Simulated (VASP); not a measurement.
**NiI2 with PBEsol + U: from relaxation to properties**

What structure and properties does PBEsol + U give NiI2, and how near are they to the measured ones? The steps: magnetic order: ferromagnetic, magnetic order: antiferromagnetic, q = (0, 0, 1/2), magnetic order: antiferromagnetic, q = (1/2, 1/2, 1/2), magnetic order: antiferromagnetic, q = (1/2, 1/2, 0), the orders side by side, full relaxation (PBEsol + U), single point with fields (PBEsol + U), band structure (PBEsol + U), density of states (PBEsol + U), optical spectrum (PBEsol + U) and band structure (PBEsol + U + SOC). The start is a cell from a database of measured crystal structures.

Calculated with VASP 6.6.1; PBEsol, DFT+U (Ni d 4 eV), spin-polarised from a ferromagnetic start (one magnetic atom a cell); plane waves and PAW (Ni, I), in the first sound run; inputs show where later runs differ.

**What experiment says.**

“Effects of Pressure on the Electronic and Magnetic Properties of Bulk NiI2” (2023, arxiv:2306.04729) quotes from earlier work for NiI2, rhombohedral R-3m layered (bulk, earlier experiment, 300 K): lattice constant a (in-plane a, hexagonal setting) 3.922 Å [literature value at room temperature]; lattice constant c (out-of-plane c, hexagonal setting) 19.808 Å [literature value at room temperature].

The database entry behind the starting cell differs from later determinations by our own check (an axis about 0.9 % short against later determinations), so it need not match the best structure at ambient conditions.

## Step 1: The starting structure

The structure is trigonal, space group R-3m (No. 166). The conventional cell has a = 3.892 Å, b = 3.892 Å, c = 19.634 Å, α = 90.00°, β = 90.00°, γ = 120.00°. Ni has 6 I at 2.78 Å nearest. Nearest to I lie 3 Ni at 2.78 Å. Farther neighbours and most contacts between anions are not listed.

Coordinates:

```cif
data_structure
_symmetry_space_group_name_H-M 'R-3m:H'
_symmetry_Int_Tables_number 166
_cell_length_a 3.8920
_cell_length_b 3.8920
_cell_length_c 19.6340
_cell_angle_alpha 90.000
_cell_angle_beta 90.000
_cell_angle_gamma 120.000
_cell_volume 257.56
loop_
_atom_site_label
_atom_site_type_symbol
_atom_site_symmetry_multiplicity
_atom_site_Wyckoff_symbol
_atom_site_fract_x
_atom_site_fract_y
_atom_site_fract_z
_atom_site_occupancy
Ni1 Ni 3 a 0.00000 0.00000 0.00000 1
I1 I 6 c 0.33333 0.66667 0.91667 1
```

## Step 2: Magnetic order: ferromagnetic

The properties of a magnet depend on its order, so a few collinear patterns are compared first on the cell as listed, beginning with all moments parallel. PBEsol restores the gradient expansion of exchange and is tuned for the cells of solids. A Hubbard U penalises fractional filling of the localised shell, which semilocal functionals favour.

Contents of INCAR:

```
SYSTEM = NiI2
PREC = Accurate
ENCUT = 400
EDIFF = 1E-06
NELM = 100
ISMEAR = 0
SIGMA = 0.05
LREAL = .FALSE.
ALGO = Normal
GGA = PS
NBANDS = 20
ISPIN = 2
MAGMOM = 1 0 0
LDAU = .TRUE.
LDAUTYPE = 2
LDAUL = 2 -1
LDAUU = 4 0
LDAUJ = 0 0
LDAUPRINT = 1
LASPH = .TRUE.
LMAXMIX = 4
LORBIT = 11
LWAVE = .FALSE.
LCHARG = .FALSE.
KPAR = 8
ISIF = 2
```

Contents of POSCAR:

```
NiI2
1.0
   -1.9460000000      3.3705708715      0.0000000000
    1.9460000000      3.3705708715      0.0000000000
   -1.9460000000     -1.1235236238     -6.5446666667
Ni I
1 2
Direct
    0.0000000000      0.0000000000      0.0000000000
    0.2500000000      0.5000000000      0.2500000000
    0.7500000000      0.5000000000      0.7500000000
```

Contents of KPOINTS:

```
Automatic mesh
0
Gamma
7 7 7
0 0 0
```

The projector-augmented-wave data sets are Ni and I (PBE family, release 64).

Command:

```sh
$ mpirun -np 8 vasp_std
```

Log:

```text
[banner, memory and clock lines left out]
running    8 mpi-ranks, on    1 nodes
 distrk:  each k-point on    1 cores,    8 groups
 distr:  one band on    1 cores,    1 groups

 POSCAR found type information on POSCAR NiI
 POSCAR found :  2 types and       3 ions
|                                                                             |
|           W    W    AA    RRRRR   N    N  II  N    N   GGGG   !!!           |
|           W    W   A  A   R    R  NN   N  II  NN   N  G    G  !!!           |
|           W    W  A    A  R    R  N N  N  II  N N  N  G       !!!           |
|           W WW W  AAAAAA  RRRRR   N  N N  II  N  N N  G  GGG   !            |
|           WW  WW  A    A  R   R   N   NN  II  N   NN  G    G                |
|           W    W  A    A  R    R  N    N  II  N    N   GGGG   !!!           |
|                                                                             |
|     For optimal performance we recommend to set                             |
|       NCORE = 2 up to number-of-cores-per-socket                            |
|     NCORE specifies how many cores store one orbital (NPAR=cpu/NCORE).      |
|     This setting can greatly improve the performance of VASP for DFT.       |
|     The default, NCORE=1 might be grossly inefficient on modern             |
|     multi-core architectures or massively parallel machines. Do your        |
|     Unfortunately you need to use the default for GW and RPA                |
|     calculations (for HF NCORE is supported but not extensively tested      |
|     yet).                                                                   |
|                                                                             |

|                                                                             |
|               ----> ADVICE to this user running VASP <----                  |
|                                                                             |
|     You enforced a specific xc type in the INCAR file but a different       |
|     [... a line on the potential file left out ...]
|     I HOPE YOU KNOW WHAT YOU ARE DOING!                                     |
|                                                                             |

 LDA part: xc-table for (Slater+PW92), standard interpolation
 POSCAR, INCAR and KPOINTS ok, starting setup
 FFT: planning ... GRIDC
 FFT: planning ... GRID_SOFT
 FFT: planning ... GRID
 WAVECAR not read
 entering main loop
       N       E                     dE             d eps       ncg     rms          rms(c)
DAV:   1     0.129661794846E+03    0.12966E+03   -0.81427E+03  3520   0.852E+02
DAV:   2     0.323381637445E+01   -0.12643E+03   -0.12074E+03  3804   0.204E+02
DAV:   3    -0.719603837925E+01   -0.10430E+02   -0.10255E+02  4304   0.685E+01
DAV:   4    -0.745364325893E+01   -0.25760E+00   -0.25738E+00  4776   0.108E+01
DAV:   5    -0.745698283109E+01   -0.33396E-02   -0.33394E-02  4340   0.117E+00    0.105E+01
DAV:   6    -0.792038966738E+01   -0.46341E+00   -0.96094E+00  4040   0.597E+01    0.888E+00
DAV:   7    -0.805084302369E+01   -0.13045E+00   -0.12358E+00  4484   0.226E+01    0.405E+00
DAV:   8    -0.816330962242E+01   -0.11247E+00   -0.23953E-01  4788   0.317E+00    0.257E+00
DAV:   9    -0.817917526995E+01   -0.15866E-01   -0.10009E-01  4272   0.895E+00    0.792E-01
DAV:  10    -0.818651434405E+01   -0.73391E-02   -0.34703E-02  4164   0.150E+00    0.349E-01
DAV:  11    -0.818606246456E+01    0.45188E-03   -0.78437E-03  4140   0.150E+00    0.141E-01
DAV:  12    -0.818620762185E+01   -0.14516E-03   -0.72893E-04  4344   0.320E-01    0.620E-02
DAV:  13    -0.818625802985E+01   -0.50408E-04   -0.93012E-05  5168   0.175E-01    0.333E-02
DAV:  14    -0.818626934704E+01   -0.11317E-04   -0.35040E-05  5192   0.518E-02    0.172E-02
DAV:  15    -0.818627486481E+01   -0.55178E-05   -0.10458E-05  4684   0.484E-02    0.529E-03
DAV:  16    -0.818627555338E+01   -0.68857E-06   -0.55206E-06  3160   0.237E-02
   1 F= -.81862756E+01 E0= -.81862756E+01  d E =-.545882E-11  mag=     2.0000
```

Run time: 21 s. Hardware: 8 MPI ranks of Intel Xeon 6975P-C (Granite Rapids), shared host; peak memory 2.2 GiB; 2.2 min of CPU time.

Lines that name or quote the potential files are left out of all logs, and their timing lines are given in words.

OUTCAR, selected parts (step 2):

```text
ion  position               nearest neighbor table
   1  0.000  0.000  0.000-   2 2.78   3 2.78   2 2.78   3 2.78   3 2.78   2 2.78
   2  0.250  0.500  0.250-   1 2.78   1 2.78   1 2.78
   3  0.750  0.500  0.750-   1 2.78   1 2.78   1 2.78

  LATTYP: Found a trigonal (rhomboedric) cell.
 ALAT       =     6.9196736275
 COS(alpha) =     0.8418225954

 Subroutine GETGRP returns: Found 12 space group operations
 (whereof 12 operations were pure point group operations)

The static configuration has the point symmetry D_3d.

 Found     44 irreducible k-points:

   k-points           NKPTS =     44   k-points in BZ     NKDIM =     44   number of bands    NBANDS=     20

   dimension x,y,z NGX =    28 NGY =   28 NGZ =   48
   dimension x,y,z NGXF=    56 NGYF=   56 NGZF=   96

   ENCUT  =  400.0 eV  29.40 Ry    5.42 a.u.   6.35  6.35 11.28*2*pi/ulx,y,z

   NELECT =      24.0000    total number of electrons

 k-points in reciprocal lattice and weights: Automatic mesh
   0.00000000  0.00000000  0.00000000       0.003
   0.14285714  0.00000000  0.00000000       0.017
   0.28571429  0.00000000  0.00000000       0.017
   0.42857143 -0.00000000  0.00000000       0.017
   0.00000000  0.14285714 -0.00000000       0.017
   0.28571429  0.14285714 -0.00000000       0.017
   0.42857143  0.14285714  0.00000000       0.035
  -0.42857143  0.14285714 -0.00000000       0.035
  -0.28571429  0.14285714 -0.00000000       0.035
[...]
0.00000000  0.00000000  0.42857143       0.006
  -0.14285714  0.00000000  0.42857143       0.017

atom =   1  type =  1  l = 2

 onsite density matrix

spin component  1

  0.9669 -0.0000  0.0000  0.0124  0.0000
 -0.0000  0.9776 -0.0000  0.0000  0.0124
  0.0000 -0.0000  0.9591 -0.0000 -0.0000
  0.0124  0.0000 -0.0000  0.9776 -0.0000
  0.0000  0.0124 -0.0000 -0.0000  0.9669

spin component  2

  0.7429 -0.0000 -0.0000 -0.3128 -0.0000
 -0.0000  0.4849 -0.0000 -0.0000 -0.3128
 -0.0000 -0.0000  0.9526 -0.0000 -0.0000
 -0.3128 -0.0000 -0.0000  0.4849 -0.0000
 -0.0000 -0.3128 -0.0000 -0.0000  0.7429

 occupancies and eigenvectors

  o =  0.2755  v =  0.0000  0.0000  0.0000  0.0000  0.0000  0.0000  0.8311  0.0000 -0.0000  0.5562      0.0000  0.0000  0.0000  0.0000  0.0000  0.0000  0.0000  0.0000  0.0000  0.0000
  o =  0.2755  v =  0.0000  0.0000  0.0000  0.0000  0.0000  0.5562  0.0000  0.0000  0.8311  0.0000      0.0000  0.0000  0.0000  0.0000  0.0000  0.0000  0.0000  0.0000  0.0000  0.0000
  o =  0.9523  v =  0.0000  0.0000  0.0000  0.0000  0.0000  0.0000  0.5562 -0.0000  0.0000 -0.8311      0.0000  0.0000  0.0000  0.0000  0.0000  0.0000  0.0000  0.0000  0.0000  0.0000
  o =  0.9523  v =  0.0000  0.0000  0.0000  0.0000  0.0000 -0.8311  0.0000  0.0000  0.5562  0.0000      0.0000  0.0000  0.0000  0.0000  0.0000  0.0000  0.0000  0.0000  0.0000  0.0000
  o =  0.9526  v =  0.0000  0.0000  0.0000  0.0000  0.0000  0.0000  0.0000  1.0000 -0.0000 -0.0000      0.0000  0.0000  0.0000  0.0000  0.0000  0.0000  0.0000  0.0000  0.0000  0.0000
  o =  0.9588  v =  0.0000  0.5495 -0.0000  0.0000 -0.8355  0.0000  0.0000  0.0000  0.0000  0.0000      0.0000  0.0000  0.0000  0.0000  0.0000  0.0000  0.0000  0.0000  0.0000  0.0000
  o =  0.9588  v = -0.8355  0.0000  0.0000  0.5495  0.0000  0.0000  0.0000  0.0000  0.0000  0.0000      0.0000  0.0000  0.0000  0.0000  0.0000  0.0000  0.0000  0.0000  0.0000  0.0000
  o =  0.9591  v =  0.0000 -0.0000 -1.0000  0.0000  0.0000  0.0000  0.0000  0.0000  0.0000  0.0000      0.0000  0.0000  0.0000  0.0000  0.0000  0.0000  0.0000  0.0000  0.0000  0.0000
  o =  0.9857  v =  0.0000  0.8355 -0.0000 -0.0000  0.5495  0.0000  0.0000  0.0000  0.0000  0.0000      0.0000  0.0000  0.0000  0.0000  0.0000  0.0000  0.0000  0.0000  0.0000  0.0000
  o =  0.9857  v =  0.5495  0.0000  0.0000  0.8355  0.0000  0.0000  0.0000  0.0000  0.0000  0.0000      0.0000  0.0000  0.0000  0.0000  0.0000  0.0000  0.0000  0.0000  0.0000  0.0000

 average (electrostatic) potential at core
       1 -86.6772       2 -90.7158       3 -90.7158

 E-fermi :   4.8875

 spin component 1
 k-point     1 :       0.0000    0.0000    0.0000
  band No.  band energies     occupation
    ...
      9       4.1847      1.00000
     10       4.3584      1.00000
     11       4.3584      1.00000
     12       4.4944      1.00000
     13       4.4944      1.00000
     14       8.2661      0.00000
     15       9.3144      0.00000
     16      11.1968      0.00000
     17      11.1968      0.00000
     18      12.7854      0.00000
    ...

 k-point     2 :       0.1429    0.0000    0.0000
  band No.  band energies     occupation
    ...
      9       3.2130      1.00000
     10       3.5755      1.00000
     11       4.0331      1.00000
     12       4.2209      1.00000
     13       4.3962      1.00000
     14       9.0594      0.00000
     15       9.9828      0.00000
     16      10.8530      0.00000
     17      11.7114      0.00000
     18      12.1971      0.00000
    ...

 k-point     3 :       0.2857    0.0000    0.0000
  band No.  band energies     occupation
    ...
      9       1.7784      1.00000
     10       2.2206      1.00000
     11       3.4502      1.00000
     12       3.9408      1.00000
     13       4.1400      1.00000
     14       8.6110      0.00000
     15      10.2433      0.00000
     16      11.2756      0.00000
     17      11.9020      0.00000
     18      12.4646      0.00000
    ...

 k-point     4 :       0.4286   -0.0000    0.0000
  band No.  band energies     occupation
    ...
      9       1.1664      1.00000
     10       2.0110      1.00000
     11       3.0315      1.00000
     12       3.3053      1.00000
     13       3.9543      1.00000
     14       8.0839      0.00000
     15       9.5645      0.00000
     16      11.1410      0.00000
     17      11.7333      0.00000
     18      12.5913      0.00000
    ...

 k-point     5 :       0.0000    0.1429   -0.0000
  band No.  band energies     occupation
    ...
      9       3.1627      1.00000
     10       3.4964      1.00000
     11       3.9394      1.00000
     12       4.3069      1.00000
     13       4.5069      1.00000
     14       9.0504      0.00000
     15       9.8919      0.00000
     16      10.8192      0.00000
     17      11.7734      0.00000
     18      12.5089      0.00000
    ...

 k-point     6 :       0.2857    0.1429   -0.0000
  band No.  band energies     occupation
    ...
      9       2.3009      1.00000
     10       2.3770      1.00000
     11       3.5769      1.00000
     12       3.6304      1.00000
     13       4.5267      1.00000
     14       9.2476      0.00000
     15      10.5906      0.00000
     16      11.0276      0.00000
     17      11.8830      0.00000
     18      12.3348      0.00000
    ...

  Total       -0.7970306     -0.7970306     -1.8756229      0.0000000      0.0000000      0.0000000
  in kB      -14.8737932    -14.8737932    -35.0019529      0.0000000      0.0000000      0.0000000
  external PRESSURE =     -21.5831797 kB  Pullay stress =       0.0000000 kB

  energy-cutoff  :      400.00
  volume of cell :       85.85
      direct lattice vectors                 reciprocal lattice vectors
    -1.946000000  3.370570872  0.000000000    -0.256937307  0.148342824  0.050932057
     1.946000000  3.370570872  0.000000000     0.256937307  0.148342824 -0.101864113
    -1.946000000 -1.123523624 -6.544666667     0.000000000  0.000000000 -0.152796170

 POSITION                                       TOTAL-FORCE (eV/Angst)
 -----------------------------------------------------------------------------------
      0.00000      0.00000      0.00000         0.000000     -0.000000      0.000000
      0.00000      2.24705     -1.63617        -0.000000     -0.000000      0.816822
     -1.94600      3.37057     -4.90850        -0.000000      0.000000     -0.816822
 -----------------------------------------------------------------------------------
    total drift:                                0.000000     -0.000000      0.000000

  FREE ENERGIE OF THE ION-ELECTRON SYSTEM (eV)
  ---------------------------------------------------
  free  energy   TOTEN  =        -8.1862755534 eV

  energy  without entropy=       -8.1862755534  energy(sigma->0) =       -8.18627555

 total charge
# of ion       s       p       d       tot
------------------------------------------
    1        0.333   0.303   8.236   8.872
    2        1.513   2.738   0.024   4.276
    3        1.513   2.738   0.024   4.276
--------------------------------------------------
tot          3.359   5.780   8.285  17.424

 magnetization (x)
# of ion       s       p       d       tot
------------------------------------------
    1        0.003   0.001   1.440   1.444
    2        0.010   0.176   0.001   0.187
    3        0.010   0.176   0.001   0.187
--------------------------------------------------
tot          0.023   0.354   1.442   1.819

[... 6 further parts left out ...]
```

The gap is read on the k-mesh alone, so it is an upper bound where the band edges lie off the mesh. Direct gaps are counted within one spin. The valence top and the conduction bottom belong to opposite spins. The PAW data sets were made with PBE, which is usual practice but a small mismatch for other functionals. At this level the cell is under a tension of 2.2 GPa, so at these settings it is away from equilibrium.

This step gave:

| Quantity | Value |
| --- | --- |
| SCF cycles | 16 |
| electrons | 24 |
| bands | 20 |
| irreducible k-points | 44 |
| symmetry operations | 12 |
| free energy (TOTEN) | -8.186 eV |
| Fermi energy | 4.888 eV |
| pressure | -2.158 GPa |
| moment of the cell, from the last line of the log | 2 μB |
| metallic | no |
| valence top at k | 0, 0, 0.4286 |
| conduction bottom at k | -0.4286, 0.2857, 0 |
| least direct gap on the k-mesh, within one spin | 1.447 eV |
| gap on the k-mesh | 0.7228 eV |

Spin moment in the PAW sphere by atom:

| atom | spin moment in the PAW sphere (μB) |
| --- | --- |
| Ni1 | 1.44 |
| I2 | 0.19 |
| I3 | 0.19 |

Force by atom:

| atom | x (eV/Å) | y (eV/Å) | z (eV/Å) | size |
| --- | --- | --- | --- | --- |
| Ni1 | 0.000 | 0.000 | 0.000 | 0.000 |
| I2 | 0.000 | 0.000 | 0.817 | 0.817 |
| I3 | 0.000 | 0.000 | -0.817 | 0.817 |

The run ends ferromagnetic with a largest moment of 1.44 μB, and the mesh shows a gap of 0.72 eV.

[end of part 1 of 11]

[Lines on the potential files, build, host, timing and source positions are cut from VASP's logs without a mark.]

[Logs are printed without paths, hosts, clocks, repeated set-up lines and the standing remarks that a program may print on its own settings, such as how far it seeks lower states.]

[Hosts, paths, dates, database ids (printed as entryN), source tags and the programs' standing remarks are cut or masked in the printed files.]

[A measured line is paired with the nearest computed mode of its activity, which favours agreement.]

[In band tables of VASP the shares of atoms and orbitals are scaled to a sum of 1 inside the atoms' spheres.]
